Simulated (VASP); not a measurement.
**LaSi3Os: equation of state with PBE**

The system is LaSi3Os.

```
CELL_PARAMETERS angstrom
-2.14293 2.14293 4.98995
2.14293 -2.14293 4.98995
2.14293 2.14293 -4.98995
ATOMIC_POSITIONS crystal
Os 0.65535 0.65535 0.00000
La 0.99856 0.99856 0.00000
Si 0.76042 0.26042 0.50000
Si 0.26042 0.76042 0.50000
Si 0.41925 0.41925 0.00000
```

The cell comes from a database or a generator and needn't be the stable form of this composition.

```
Program                : VASP 6.6.1
Task                   : equation of state
Functional             : PBE
Potentials or basis    : VASP PAW PBE potentials, release 64 (Os, La, Si)
Cutoff                 : 520 eV
k mesh                 : 9 × 9 × 9
Occupations            : fermi-dirac, width 0.05 eV
Spin                   : no spin polarisation
Further INCAR settings : ALGO = Normal; EDIFF = 1e-07; NBANDS = 24
```

```json
{
  "Equilibrium volume": "18.51 Å³/atom",
  "Bulk modulus at fixed shape and positions": "135 GPa",
  "Pressure derivative of the bulk modulus": "4.4"
}
```

Energy against volume, from the lowest point:
| volume (Å³/atom) | energy (meV/atom) |
| --- | --- |
| 17.232 | 41.48 |
| 17.598 | 19.93 |
| 17.965 | 6.37 |
| 18.332 | 0.00 |
| 18.698 | 0.08 |
| 19.065 | 5.95 |
| 19.432 | 17.03 |

All runs of the series together: 38 min on 1 thread of Intel(R) Xeon(R) Platinum 8259CL CPU @ 2.50GHz (Skylake/Cascade Lake), with other jobs on the host.

Caveat: the cell was scaled at fixed shape and fractional positions, which overstates the stiffness of a crystal with free parameters, most of all of layers and chains. The run has no spin-orbit coupling, so splittings on La, Os are missing.
